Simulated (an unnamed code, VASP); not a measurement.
# Na3P6N11 (P2_13) in two plane-wave programs, part 2 of 2

Aim: how closely do two programs agree when they are given the same cell, functional and k mesh? Of the first pair: The structure shown is the start of the unnamed-code relaxation below; VASP solves that cell, so the two are compared at the walk's first step.

VASP 6.6.1 and the unnamed code.

So far: The starting structure; the unnamed code: relaxation, PBE.

## (3) VASP: single point, PBE, start cell, pair 1

Level of this step: PBE; plane waves and PAW (Na_pv, P, N) (VASP).

The same cell, functional, mesh and smearing now go to VASP, with its own data sets.

Lines of VASP's logs that name or quote its potential files are left out.

The input, INCAR:

```
SYSTEM = Na3P6N11
PREC = Accurate
ENCUT = 520
EDIFF = 1E-06
NELM = 120
ISMEAR = 0
SIGMA = 0.025
LREAL = Auto
ALGO = Normal
GGA = PE
NBANDS = 272
LORBIT = 11
LWAVE = .FALSE.
LCHARG = .FALSE.
ISIF = 2
LASPH = .TRUE.
GGA_COMPAT = .FALSE.
EFERMI = MIDGAP
NCORE = 2
```

The input, POSCAR:

```
Na3P6N11
1.0
   10.1120000000      0.0000000000      0.0000000000
    0.0000000000     10.1120000000      0.0000000000
    0.0000000000      0.0000000000     10.1120000000
Na P N
12 24 44
Direct
    0.5067444620      0.5023041930      0.5037381329
    0.9952037184      0.4986253956      0.0029667722
    0.4981111551      0.9996242089      0.9952136076
    0.0049347310      0.9946004747      0.4935126582
    0.2145767405      0.2166040348      0.2117780854
    0.2867978639      0.7830300633      0.7176918513
    0.7876878956      0.7190565665      0.2864814082
    0.7139537184      0.2887954905      0.7903184335
    0.8651206487      0.8667820411      0.8654865506
    0.6375296677      0.1319818038      0.3663370253
    0.1347606804      0.3643591772      0.6333168513
    0.3660304589      0.6335443038      0.1335937500
    0.3244066456      0.0643097310      0.5119165348
    0.1719046677      0.9356408228      0.0098694620
    0.6742286392      0.5595727848      0.9879845728
    0.8241791930      0.4407041139      0.4895866297
    0.5093354430      0.3243473101      0.0615011867
    0.0116000791      0.1769185127      0.9368670886
    0.9904272152      0.6739616297      0.5591574367
    0.4899228639      0.8256823576      0.4376483386
    0.0633306962      0.5070510285      0.3283030063
    0.9409711234      0.0059038766      0.1749901108
    0.5628856804      0.9886273734      0.6760185918
    0.4427511867      0.4917721519      0.8269086234
    0.1882515823      0.0764240506      0.7695510285
    0.3125890032      0.9269185127      0.2706685127
    0.8144778481      0.5694818038      0.7279766614
    0.6869363133      0.4274821994      0.2284810127
    0.7701246044      0.1869066456      0.0724584652
    0.2675534019      0.3151503165      0.9289754747
    0.7307060918      0.8108583861      0.5725178006
    0.2279667722      0.6887856013      0.4256625791
    0.0711827532      0.7712025316      0.1926720728
    0.9247132120      0.2684928797      0.3145965190
    0.5700751582      0.7298951741      0.8165644778
    0.4295787184      0.2278283228      0.6849189082
    0.0348002373      0.0364022943      0.0368473101
    0.4646459652      0.9645866297      0.5340684335
    0.9692444620      0.5352650316      0.4673655063
    0.5359572785      0.4655854430      0.9663666930
    0.0377966772      0.1124208861      0.7894284019
    0.4622923259      0.8836431962      0.2854924842
    0.9620055380      0.6112638449      0.7155458861
    0.5370648734      0.3894580696      0.2139339399
    0.7870648734      0.0380340190      0.1126878956
    0.2848397943      0.4613132911      0.8892899525
    0.7156942247      0.9644284019      0.6093552215
    0.2143097310      0.5336728639      0.3872527690
    0.1108188291      0.7830399525      0.0401602057
    0.8903876582      0.2822389241      0.4603540348
    0.6144284019      0.7153975475      0.9625494462
    0.3897448576      0.2177314082      0.5338904272
    0.2744462025      0.0399129747      0.3674545095
    0.2301720728      0.9603342563      0.8684928797
    0.7244956487      0.5364715190      0.1315268987
    0.7727551424      0.4642503956      0.6350672468
    0.3672369462      0.2733880538      0.0409018987
    0.8662480222      0.2261075949      0.9620352057
    0.1357397152      0.7263053797      0.5366693038
    0.6318730222      0.7759295886      0.4579509494
    0.0368670886      0.3676522943      0.2734671677
    0.9619462025      0.8687104430      0.2272943038
    0.5394580696      0.1353738133      0.7271162975
    0.4606309335      0.6325158228      0.7731704905
    0.7074268196      0.7045589399      0.7067345728
    0.7985265032      0.2973694620      0.2038073576
    0.2977650316      0.2040348101      0.7908030063
    0.2069323576      0.7979825949      0.2960640823
    0.2019580696      0.0325257120      0.6221420095
    0.2944224684      0.9666930380      0.1206091772
    0.7990506329      0.5300731804      0.8806764241
    0.7009790348      0.4676325158      0.3824762658
    0.6246538766      0.1977848101      0.0346518987
    0.1241693038      0.2963805380      0.9653777690
    0.8783623418      0.7942246835      0.5343255538
    0.3771855222      0.7007219146      0.4677412975
    0.0350870253      0.6212618671      0.2018295095
    0.9667325949      0.1209256329      0.2970530063
    0.5340288766      0.8838607595      0.7953619462
    0.4677314082      0.3804193038      0.7047567247
```

The input, KPOINTS:

```
Automatic mesh
0
Gamma
1 1 1
0 0 0
```

Potentials, in the order of the species: Na_pv, P and N (PBE family, release 64).

Command:

```
mpirun -np 8 vasp_gam
```

Numbers of over 12 decimals in the logs are rounded to 6 here.

Output:

```text
[banner, memory and clock lines left out]
running    8 mpi-ranks, on    1 nodes
[...]
LDA part: xc-table for (Slater+PW92), standard interpolation
 POSCAR, INCAR and KPOINTS ok, starting setup
[...]
entering main loop
       N       E                     dE             d eps       ncg     rms          rms(c)
DAV:   1     0.534445650407E+04    0.53445E+04   -0.22831E+05   544   0.169E+03
DAV:   2     0.145606129800E+03   -0.51989E+04   -0.49398E+04   664   0.452E+02
DAV:   3    -0.591861952162E+03   -0.73747E+03   -0.72094E+03   640   0.191E+02
DAV:   4    -0.636046773264E+03   -0.44185E+02   -0.43617E+02   696   0.485E+01
[...]
DAV:  16    -0.548375136432E+03   -0.24617E-05   -0.22399E-05   752   0.115E-02    0.153E-02
DAV:  17    -0.548375140537E+03   -0.41048E-05   -0.98607E-06   560   0.652E-03    0.685E-03
DAV:  18    -0.548375140534E+03    0.25175E-08   -0.76801E-07   448   0.227E-03
   1 F= -.54837514E+03 E0= -.54837514E+03  d E =0.000000E+00
```

OUTCAR, selected parts (step 3):

```text
  FREE ENERGIE OF THE ION-ELECTRON SYSTEM (eV)
  ---------------------------------------------------
  free  energy   TOTEN  =      -548.3751405343 eV

  energy  without entropy=     -548.3751405343  energy(sigma->0) =     -548.37514053

[... 1 further part left out ...]
```

The run ends at a pressure of 5.42 GPa, with forces up to 7.7 eV/Å.

## (4) Comparison

Known differences besides the potentials themselves: the data sets hold 448 valence electrons in the unnamed code (on its default PAW (the set named soft_2) files) and 424 in VASP; the cutoff is 420 eV in the unnamed code and 520 eV in VASP (PREC = Accurate, projectors in real space). Total energies have different zeros and are not compared.

Forces on 9 of the 80 atoms, those with the largest forces and the largest differences (eV/Å; atoms numbered as in POSCAR):

```
atom         unnamed x, y, z            VASP x, y, z
 P22   -3.258, 7.061, -0.551   -3.235, 6.923, -0.488
 P24  -3.594, -5.010, -0.448  -3.586, -4.927, -0.486
 P27    -0.537, 4.766, 5.056    -0.557, 4.612, 4.985
 N50    -3.146, 3.326, 5.087    -3.136, 3.360, 4.935
 N56  -1.871, -5.052, -4.349  -1.741, -4.860, -4.301
 N59    -3.616, 1.505, 3.807    -3.608, 1.401, 3.650
 N62   -2.521, -0.635, 2.502   -2.377, -0.560, 2.361
 N73   -6.013, 3.300, -1.150   -5.891, 3.354, -1.088
 N74   -5.718, -2.460, 1.393   -5.584, -2.522, 1.317
```

The forces differ by 62 meV/Å r.m.s., which is 3.0 % of the r.m.s. force of 2.045 eV/Å (both taken over all components).

## (5) the unnamed code: relaxation, PBE

This run makes the geometry at which the two programs are then compared. The cell compared in this pair holds 1065.72 Å³, against 1033.98 Å³ for the pair before.

The structure compared here is the end of the unnamed-code relaxation.

This is the run of step 2 again, met here at its other cell.

## (6) VASP: single point, PBE, relaxed cell, pair 2

The same cell, functional, mesh and smearing now go to VASP, with its own data sets.

INCAR, as its differences from that of step 3:

```diff
@@ -2,3 +2,3 @@
 PREC = Accurate
-ENCUT = 520
+ENCUT = 600
 EDIFF = 1E-06
```

The input, POSCAR:

```
Na3P6N11
1.0
   10.1917230000     -0.0079930000     -0.0114150000
   -0.0079930000     10.2234120000      0.0038020000
   -0.0114150000      0.0038020000     10.2281990000
Na P N
12 24 44
Direct
    0.5429700000      0.5404900000      0.5401700000
    0.9648900000      0.4633200000      0.0354500000
    0.4642800000      0.0304500000      0.9639000000
    0.0286900000      0.9740700000      0.4715400000
    0.2089600000      0.2131300000      0.2149100000
    0.2821500000      0.7853700000      0.7246000000
    0.7782400000      0.7201700000      0.2833400000
    0.7920100000      0.2090800000      0.7074300000
    0.9131200000      0.7958700000      0.8988100000
    0.6042900000      0.0836900000      0.2975500000
    0.2086400000      0.4015200000      0.5844200000
    0.3621700000      0.5584900000      0.1738000000
    0.3213600000      0.0634000000      0.5194500000
    0.1707500000      0.9420200000      0.0187800000
    0.6757400000      0.5640500000      0.9831400000
    0.8248300000      0.4413200000      0.4857400000
    0.5152100000      0.3271000000      0.0624400000
    0.0120300000      0.1769300000      0.9396000000
    0.9835300000      0.6791900000      0.5634400000
    0.4834800000      0.8304600000      0.4401200000
    0.0586600000      0.5196000000      0.3275200000
    0.9361600000      0.0195400000      0.1783600000
    0.5612100000      0.9874400000      0.6763500000
    0.4369100000      0.4857800000      0.8253100000
    0.1839600000      0.0788500000      0.7684400000
    0.3097500000      0.9277200000      0.2682900000
    0.8124800000      0.5772400000      0.7344600000
    0.6877500000      0.4288600000      0.2345000000
    0.7633400000      0.1892300000      0.0765100000
    0.2633700000      0.3152800000      0.9261000000
    0.7345900000      0.8174700000      0.5780300000
    0.2336400000      0.6920300000      0.4255200000
    0.0733200000      0.7697000000      0.1904700000
    0.9213900000      0.2688200000      0.3152300000
    0.5749400000      0.7363400000      0.8131500000
    0.4240300000      0.2358600000      0.6894600000
    0.0348100000      0.0419700000      0.0416700000
    0.4587700000      0.9645300000      0.5411300000
    0.9616800000      0.5423200000      0.4641300000
    0.5423700000      0.4589800000      0.9574800000
    0.0337000000      0.1278900000      0.7901000000
    0.4615000000      0.8834400000      0.2911600000
    0.9614300000      0.6311900000      0.7128700000
    0.5360600000      0.3832800000      0.2108400000
    0.7854900000      0.0412800000      0.1315500000
    0.2873700000      0.4646400000      0.8774600000
    0.7116800000      0.9668900000      0.6276000000
    0.2111100000      0.5409500000      0.3759900000
    0.1181800000      0.7927600000      0.0397100000
    0.8728100000      0.2912900000      0.4647900000
    0.6251800000      0.7131700000      0.9617600000
    0.3687300000      0.2134900000      0.5414300000
    0.2672300000      0.0381100000      0.3743400000
    0.2229700000      0.9655600000      0.8737300000
    0.7290100000      0.5397800000      0.1286800000
    0.7719600000      0.4638400000      0.6311500000
    0.3667000000      0.2794000000      0.0427500000
    0.8655000000      0.2290600000      0.9620900000
    0.1304200000      0.7302400000      0.5392500000
    0.6296600000      0.7795100000      0.4634700000
    0.0350500000      0.3742800000      0.2755200000
    0.9613100000      0.8744500000      0.2324200000
    0.5387800000      0.1334000000      0.7288300000
    0.4623000000      0.6310100000      0.7724100000
    0.7108800000      0.7141700000      0.7111800000
    0.7861200000      0.2912100000      0.2132500000
    0.2875100000      0.2127300000      0.7921700000
    0.2120000000      0.7894700000      0.2882000000
    0.2088500000      0.0231000000      0.6244600000
    0.2841200000      0.9813300000      0.1236800000
    0.7956800000      0.5333200000      0.8831200000
    0.7139800000      0.4835700000      0.3789900000
    0.6128800000      0.2052800000      0.0352200000
    0.1182000000      0.2888800000      0.9802400000
    0.8796000000      0.7926400000      0.5231000000
    0.3807900000      0.7134600000      0.4751100000
    0.0210300000      0.6239700000      0.2139400000
    0.9770300000      0.1247600000      0.2905300000
    0.5203000000      0.8810400000      0.7872900000
    0.4660000000      0.3855400000      0.7052900000
```

KPOINTS is that of step 3.

Command:

```
mpirun -np 8 vasp_gam
```

Output:

```text
[... set-up lines as in an earlier step ...]
 entering main loop
       N       E                     dE             d eps       ncg     rms          rms(c)
DAV:   1     0.612575829396E+04    0.61258E+04   -0.23473E+05   544   0.192E+03
DAV:   2     0.414332160767E+03   -0.57114E+04   -0.54212E+04   632   0.509E+02
DAV:   3    -0.564859400915E+03   -0.97919E+03   -0.94403E+03   600   0.220E+02
DAV:   4    -0.639478740155E+03   -0.74619E+02   -0.73662E+02   704   0.629E+01
[...]
DAV:  16    -0.557185569424E+03   -0.12134E-04   -0.25339E-05   600   0.101E-02    0.132E-02
DAV:  17    -0.557185567455E+03    0.19698E-05   -0.85915E-06   680   0.753E-03    0.587E-03
DAV:  18    -0.557185567682E+03   -0.22702E-06   -0.17142E-06   424   0.347E-03
   1 F= -.55718557E+03 E0= -.55718557E+03  d E =0.000000E+00
```

OUTCAR, selected parts (step 6):

```text
  FREE ENERGIE OF THE ION-ELECTRON SYSTEM (eV)
  ---------------------------------------------------
  free  energy   TOTEN  =      -557.1855676816 eV

  energy  without entropy=     -557.1855676816  energy(sigma->0) =     -557.18556768
```

The run ends at a pressure of -0.90 GPa, with forces up to 0.11 eV/Å.

## (7) Comparison

What differs besides the data sets and the points named for the pairs above, as far as they apply: the data sets hold 448 valence electrons in the unnamed code (on its default PAW (the set named soft_2) files) and 424 in VASP; the cutoff is 420 eV in the unnamed code and 600 eV in VASP (PREC = Accurate, projectors in real space). Total energies have different zeros and are not compared.

The two programs side by side:

```
              quantity  unnamed  VASP  difference
        pressure (GPa)    0.01  -0.90       +0.91
gap on the k mesh (eV)   3.887  3.886      +0.001
```

Forces on 7 of the 80 atoms, those with the largest forces and the largest differences (eV/Å; atoms numbered as in POSCAR):

```
atom         unnamed x, y, z           VASP x, y, z
 N54     0.001, 0.000, 0.000   -0.073, 0.068, 0.040
 N56   -0.001, 0.000, -0.002   0.072, 0.071, -0.039
 N58    0.002, -0.001, 0.000   0.041, -0.072, 0.069
 N71     0.002, 0.003, 0.002  -0.078, 0.063, -0.044
 N73    0.000, -0.002, 0.004    0.048, 0.079, 0.057
 N79  -0.001, -0.002, -0.001  0.075, -0.041, -0.066
 N80   -0.003, 0.001, -0.001  -0.059, -0.049, 0.077
```

The forces differ by 43 meV/Å r.m.s., where the r.m.s. force is 0.002 eV/Å in the unnamed code and 0.042 eV/Å in VASP: the atoms lie near their places of rest in the unnamed code, so a percentage would say little (all taken over all components). A gap on the mesh is an upper bound, since the band edges may lie between its points.

## (8) Outcome

```
r.m.s. force difference (single point, PBE, start cell, pair 1)   : 3.0 % of the r.m.s. force
r.m.s. force difference (single point, PBE, relaxed cell, pair 2) : 43 meV/Å
difference in pressure (single point, PBE, relaxed cell, pair 2)  : 0.91 GPa
```

The r.m.s. force difference is 43 meV/Å (single point, PBE, relaxed cell, pair 2), beyond the 12 meV/Å picked in this series as the mark of a large difference. The data sets hold unlike numbers of valence electrons (448 in the unnamed code and 424 in VASP), so part of the differences may come from the potentials. What causes the difference of the single point, PBE, start cell, pair 1 pair stays open here. What causes the difference of the single point, PBE, relaxed cell, pair 2 pair stays open here. Such differences can come from data sets, numerical settings and the points named under the comparisons, not from the functional's error against experiment.

[Lines on the potential files, build, host, timing and source positions are cut from VASP's logs without a mark.]

[Logs are printed without paths, hosts, clocks, repeated set-up lines and the standing remarks that a program may print on its own settings, such as how far it seeks lower states.]

[Hosts, paths, dates, database ids (printed as entryN), source tags and the programs' standing remarks are cut or masked in the printed files.]

[VASP runs that did not converge can be left out without a line of their own.]
